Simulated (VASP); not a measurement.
# A few sheets of MgI2 in VASP

How does a few sheets of MgI2 behave as a surface?

Program: VASP 6.6.1. Level of theory: PBE with D3(BJ); plane waves and PAW (I, Mg). Results are calculated unless marked as measured.

## Step 1: Set-up

The cell holds 6 atoms: 4 I and 2 Mg. Its edges and angles: a = 4.140 Å, b = 4.140 Å, c = 25.320 Å, α = 90.0°, β = 90.0°, γ = 120.0°. It derives from MgI2. a few sheets cut from a layered arrangement of the crystal. Vacuum lies along c.

As a file:

```
I Mg
1.0
     4.14000    0.00000    0.00000
    -2.07000    3.58535    0.00000
     0.00000    0.00000   25.32000
I Mg
4 2
Cartesian
  0.0000 2.3902 17.8200
  2.0700 1.1951 14.3800
  0.0000 2.3902 10.9400
  2.0700 1.1951 7.5000
  0.0000 0.0000 16.1000
  0.0000 0.0000 9.2200
```

## Step 2: Relaxing the slab

All atoms relax at the fixed cell.

INCAR reads:

```
SYSTEM = MgI2
PREC = Normal
ENCUT = 300
EDIFF = 1E-05
NELM = 120
ISMEAR = 0
SIGMA = 0.05
LREAL = .FALSE.
ALGO = Fast
GGA = PE
IVDW = 12
NBANDS = 22
LORBIT = 11
LWAVE = .FALSE.
LCHARG = .FALSE.
KPAR = 2
IBRION = 2
NSW = 40
ISIF = 2
EDIFFG = -0.03
POTIM = 0.4
MAXMIX = 40
IDIPOL = 3
LDIPOL = .TRUE.
DIPOL = 0.5 0.5 0.5
```

POSCAR reads:

```
MgI2
1.0
    4.1400000000      0.0000000000      0.0000000000
   -2.0700000000      3.5853451720      0.0000000000
    0.0000000000      0.0000000000     25.3200000000
I Mg
4 2
Direct
    0.3333333330      0.6666666670      0.7037914690
    0.6666666670      0.3333333330      0.5679304900
    0.3333333330      0.6666666670      0.4320695100
    0.6666666670      0.3333333330      0.2962085310
    0.0000000000      0.0000000000      0.6358609790
    0.0000000000      0.0000000000      0.3641390210
```

KPOINTS reads:

```
Automatic mesh
0
Gamma
9 9 1
0 0 0
```

PAW data sets: I and Mg (PBE family, release 64).

Started as:

```console
$ mpirun -np 2 vasp_std
```

The log of the run:

```text
[banner, memory and clock lines left out]
running    2 mpi-ranks, on    1 nodes
 distrk:  each k-point on    1 cores,    2 groups
 distr:  one band on    1 cores,    1 groups

 POSCAR found type information on POSCAR I Mg
 POSCAR found :  2 types and       6 ions
 LDA part: xc-table for (Slater+PW92), standard interpolation
 POSCAR, INCAR and KPOINTS ok, starting setup
 FFT: planning ... GRIDC
 FFT: planning ... GRID_SOFT
 FFT: planning ... GRID
 WAVECAR not read
 entering main loop
       N       E                     dE             d eps       ncg     rms          rms(c)
DAV:   1     0.179853267816E+03    0.17985E+03   -0.77702E+03   528   0.693E+02
DAV:   2     0.716330462941E+01   -0.17269E+03   -0.16364E+03   792   0.151E+02
DAV:   3    -0.148286771548E+02   -0.21992E+02   -0.21870E+02   642   0.600E+01
DAV:   4    -0.157172131459E+02   -0.88854E+00   -0.88778E+00   762   0.152E+01
DAV:   5    -0.157291608196E+02   -0.11948E-01   -0.11946E-01   636   0.206E+00    0.556E+00
RMM:   6    -0.154549882700E+02    0.27417E+00   -0.32849E-01   528   0.216E+00    0.359E+00
RMM:   7    -0.154176974058E+02    0.37291E-01   -0.57499E-01   528   0.288E+00    0.795E-01
RMM:   8    -0.154007180126E+02    0.16979E-01   -0.63580E-02   528   0.114E+00    0.220E-01
RMM:   9    -0.154010135478E+02   -0.29554E-03   -0.32534E-03   551   0.349E-01    0.984E-02
RMM:  10    -0.154010970204E+02   -0.83473E-04   -0.79253E-04   596   0.152E-01    0.562E-02
RMM:  11    -0.154011456550E+02   -0.48635E-04   -0.14998E-04   486   0.627E-02    0.544E-02
RMM:  12    -0.154011424565E+02    0.31984E-05   -0.52725E-05   469   0.356E-02
   1 F= -.17023294E+02 E0= -.17023294E+02  d E =-.170233E+02
 curvature:   0.00 expect dE= 0.000E+00 dE for cont linesearch  0.000E+00
 trial: gam= 0.00000 g(F)=  0.811E-02 g(S)=  0.000E+00 ort = 0.000E+00 (trialstep = 0.100E+01)
 search vector abs. value=  0.811E-02
 bond charge predicted
       N       E                     dE             d eps       ncg     rms          rms(c)
DAV:   1    -0.154062108253E+02   -0.50652E-02   -0.23986E-01   654   0.216E+00    0.250E-01
RMM:   2    -0.154070342527E+02   -0.82343E-03   -0.89816E-03   528   0.515E-01    0.258E-01
RMM:   3    -0.154070995156E+02   -0.65263E-04   -0.12643E-03   528   0.205E-01    0.738E-02
RMM:   4    -0.154071126899E+02   -0.13174E-04   -0.17136E-04   529   0.917E-02    0.465E-02
RMM:   5    -0.154071165947E+02   -0.39048E-05   -0.87604E-05   505   0.530E-02
   2 F= -.17030735E+02 E0= -.17030735E+02  d E =-.744061E-02
[...]
3 F= -.17043332E+02 E0= -.17043332E+02  d E =-.200374E-01
 curvature:  -2.49 expect dE=-0.102E-02 dE for cont linesearch -0.897E-03
 ZBRENT: extrapolating
 opt :   5.0274  next Energy=   -17.044210 (dE=-0.209E-01)
 bond charge predicted
       N       E                     dE             d eps       ncg     rms          rms(c)
DAV:   1    -0.154137597817E+02    0.16075E-02   -0.25174E-01   636   0.221E+00    0.242E-01
RMM:   2    -0.154146274830E+02   -0.86770E-03   -0.96601E-03   528   0.527E-01    0.452E-02
RMM:   3    -0.154147151542E+02   -0.87671E-04   -0.93158E-04   528   0.203E-01    0.310E-02
RMM:   4    -0.154147524223E+02   -0.37268E-04   -0.21287E-04   546   0.996E-02    0.357E-02
RMM:   5    -0.154147702485E+02   -0.17826E-04   -0.46434E-05   468   0.484E-02    0.179E-02
RMM:   6    -0.154147735856E+02   -0.33371E-05   -0.10900E-05   338   0.239E-02
   4 F= -.17044214E+02 E0= -.17044214E+02  d E =-.209193E-01
 curvature:  -2.44 expect dE=-0.175E-03 dE for cont linesearch -0.135E-05
 trial: gam= 0.01714 g(F)=  0.719E-04 g(S)=  0.000E+00 ort =-0.671E-04 (trialstep = 0.181E+01)
 search vector abs. value=  0.720E-04
 reached required accuracy - stopping structural energy minimisation
```

It took 15 s on 2 MPI ranks of Intel Xeon 6975P-C (Granite Rapids), shared host; peak memory 0.41 GiB.

Lines that name or quote the potential files are left out of all logs, and their timing lines are given in words.

From OUTCAR (step 2):

```text
ion  position               nearest neighbor table
   1  0.333  0.667  0.704-   5 2.94   5 2.94   5 2.94
   2  0.667  0.333  0.568-   5 2.94   5 2.94   5 2.94
   3  0.333  0.667  0.432-   6 2.94   6 2.94   6 2.94
   4  0.667  0.333  0.296-   6 2.94   6 2.94   6 2.94
   5  0.000  0.000  0.636-   2 2.94   2 2.94   2 2.94   1 2.94   1 2.94   1 2.94
   6  0.000  0.000  0.364-   3 2.94   3 2.94   3 2.94   4 2.94   4 2.94   4 2.94

  LATTYP: Found a hexagonal cell.
 ALAT       =     4.1400000000
 C/A-ratio  =     6.1159420290

 Subroutine GETGRP returns: Found 12 space group operations
 (whereof 12 operations were pure point group operations)

The static configuration has the point symmetry D_3d.

 Found     12 irreducible k-points:

   k-points           NKPTS =     12   k-points in BZ     NKDIM =     12   number of bands    NBANDS=     22

   dimension x,y,z NGX =    18 NGY =   18 NGZ =  108
   dimension x,y,z NGXF=    36 NGYF=   36 NGZF=  216

   ENCUT  =  300.0 eV  22.05 Ry    4.70 a.u.   5.85  5.85 35.76*2*pi/ulx,y,z

   NELECT =      32.0000    total number of electrons

 k-points in reciprocal lattice and weights: Automatic mesh
   0.00000000  0.00000000  0.00000000       0.012
   0.11111111  0.00000000  0.00000000       0.074
   0.22222222  0.00000000  0.00000000       0.074
   0.33333333  0.00000000  0.00000000       0.074
   0.44444444  0.00000000  0.00000000       0.074
   0.11111111  0.11111111  0.00000000       0.074
   0.22222222  0.11111111  0.00000000       0.148
   0.33333333  0.11111111  0.00000000       0.148
   0.44444444  0.11111111  0.00000000       0.074
   0.22222222  0.22222222  0.00000000       0.074
   0.33333333  0.22222222  0.00000000       0.148
   0.33333333  0.33333333  0.00000000       0.025

 Edisp (eV)   -1.62797

 dipolmoment           0.000000      0.000000      0.000000 electrons x Angstroem

 average (electrostatic) potential at core
       1 -96.2280       2 -96.2672       3 -96.2672       4 -96.2280       5 -42.7215
       6 -42.7215

 E-fermi :  -1.3929

 k-point     1 :       0.0000    0.0000    0.0000
  band No.  band energies     occupation
    ...
     12      -1.9430      2.00000
     13      -1.7087      2.00000
     14      -1.7087      2.00000
     15      -1.6669      2.00000
     16      -1.6669      2.00000
     17       2.2645      0.00000
     18       2.7440      0.00000
     19       3.2277      0.00000
     20       3.2676      0.00000
     21       4.3122      0.00000
    ...

 k-point     2 :       0.1111    0.0000    0.0000
  band No.  band energies     occupation
    ...
     12      -2.0897      2.00000
     13      -2.0790      2.00000
     14      -1.8808      2.00000
     15      -1.7508      2.00000
     16      -1.6919      2.00000
     17       2.7229      0.00000
     18       3.0430      0.00000
     19       3.6926      0.00000
     20       3.7420      0.00000
     21       4.2964      0.00000
    ...

 k-point     3 :       0.2222    0.0000    0.0000
  band No.  band energies     occupation
    ...
     12      -2.3815      2.00000
     13      -2.3762      2.00000
     14      -1.9759      2.00000
     15      -1.8990      2.00000
     16      -1.8136      2.00000
     17       2.8657      0.00000
     18       3.0622      0.00000
     19       3.7858      0.00000
     20       3.9723      0.00000
     21       4.5428      0.00000
    ...

 Edisp (eV)   -1.62944

  Total      -0.27631    -0.27631    -0.11243    -0.00000     0.00000     0.00000
  in kB      -1.17791    -1.17791    -0.47927    -0.00000     0.00000     0.00000
  external pressure =       -0.95 kB  Pullay stress =        0.00 kB

  energy-cutoff  :      300.00
  volume of cell :      375.83
      direct lattice vectors                 reciprocal lattice vectors
     4.140000000  0.000000000  0.000000000     0.241545894  0.139456587  0.000000000
    -2.070000000  3.585345172  0.000000000     0.000000000  0.278913173  0.000000000
     0.000000000  0.000000000 25.320000000     0.000000000  0.000000000  0.039494471

 POSITION                                       TOTAL-FORCE (eV/Angst)
 -----------------------------------------------------------------------------------
     -0.00000      2.39023     17.77828        -0.000000     -0.000000     -0.016270
      2.07000      1.19512     14.42701         0.000000      0.000000     -0.017138
     -0.00000      2.39023     10.89299         0.000000     -0.000000      0.017138
      2.07000      1.19512      7.54172         0.000000      0.000000      0.016270
      0.00000      0.00000     16.09784        -0.000000     -0.000000      0.019310
     -2.07000      3.58535      9.22216        -0.000000      0.000000     -0.019310
 -----------------------------------------------------------------------------------
    total drift:                                0.000000     -0.000000     -0.000000

  FREE ENERGIE OF THE ION-ELECTRON SYSTEM (eV)
  ---------------------------------------------------
  free  energy   TOTEN  =       -17.0442136748 eV

  energy  without entropy=      -17.0442136748  energy(sigma->0) =      -17.04421367

 reached required accuracy - stopping structural energy minimisation

 vacuum level on the upper side and lower side of the slab         4.659         4.659

 total charge
# of ion       s       p       d       tot
------------------------------------------
    1        1.506   2.826   0.012   4.343
    2        1.507   2.826   0.013   4.346
    3        1.507   2.826   0.013   4.346
    4        1.506   2.826   0.012   4.343
    5        0.139   0.113   0.028   0.280
    6        0.139   0.113   0.028   0.280
--------------------------------------------------
tot          6.303  11.529   0.106  17.938

[... 3 further parts left out ...]
```

CONTCAR:

```
MgI2
   1.00000000000000
     4.1399999999999997    0.0000000000000000    0.0000000000000000
    -2.0699999999999998    3.5853451719999998    0.0000000000000000
     0.0000000000000000    0.0000000000000000   25.3200000000000003
  I               Mg
     4     2
Direct
     0.3333333329999988    0.6666666670000012    0.7021439120828522
     0.6666666670000012    0.3333333329999988    0.5697870699302703
     0.3333333329999988    0.6666666670000012    0.4302129300697297
     0.6666666670000012    0.3333333329999988    0.2978560879171478
     0.0000000000000000    0.0000000000000000    0.6357756171437391
     0.0000000000000000    1.0000000000000000    0.3642243828562609
```

The gap is read on the k-mesh alone, so it is an upper bound where the band edges lie off the mesh. The run keeps the 12 symmetry operations of its start, so it cannot find a distortion of lower symmetry.

The steps of the relaxation:

| step | energy less that of the first step (eV) | largest force (eV/Å) |
| --- | --- | --- |
| 1 | 0.0000 | 0.2423 |
| 2 | -0.0074 | 0.1975 |
| 3 | -0.0200 | 0.0605 |
| 4 | -0.0209 | 0.0193 |

The atoms that moved most (Å):

| atom | dx | dy | dz | length |
| --- | --- | --- | --- | --- |
| I2 | 0.000 | 0.000 | 0.047 | 0.047 |
| I3 | 0.000 | 0.000 | -0.047 | 0.047 |
| I4 | 0.000 | 0.000 | 0.042 | 0.042 |
| I1 | 0.000 | 0.000 | -0.042 | 0.042 |

Final coordinates:

```xyz
6
Lattice="4.1400 0.0000 0.0000 -2.0700 3.5853 0.0000 0.0000 0.0000 25.3200" Properties=species:S:1:pos:R:3
I     0.0000    2.3902   17.7783
I     2.0700    1.1951   14.4270
I     0.0000    2.3902   10.8930
I     2.0700    1.1951    7.5417
Mg    0.0000    0.0000   16.0978
Mg    0.0000    0.0000    9.2222
```

Numbers from this step:

- electronic cycles: 30
- electrons: 32
- free energy (TOTEN): -17.04 eV
- Fermi energy: -1.393 eV
- metallic: no
- dipole moment: 0, 0, 0 e·Å
- gap on the k-mesh: 3.631 eV
- least direct gap on the k-mesh: 3.931 eV

The run ended after 4 ionic steps, 0.021 eV below its first step, once the forces on the free atoms met EDIFFG = -0.03.

[end of part 1 of 2]

[Lines on the potential files, build, host, timing and source positions are cut from VASP's logs without a mark.]

[Logs are printed without paths, hosts, clocks, repeated set-up lines and the standing remarks that a program may print on its own settings, such as how far it seeks lower states.]

[Hosts, paths, dates, database ids (printed as entryN), source tags and the programs' standing remarks are cut or masked in the printed files.]

[Runs that stopped without an error message from VASP are left out.]

[In band tables of VASP the shares of atoms and orbitals are scaled to a sum of 1 inside the atoms' spheres.]
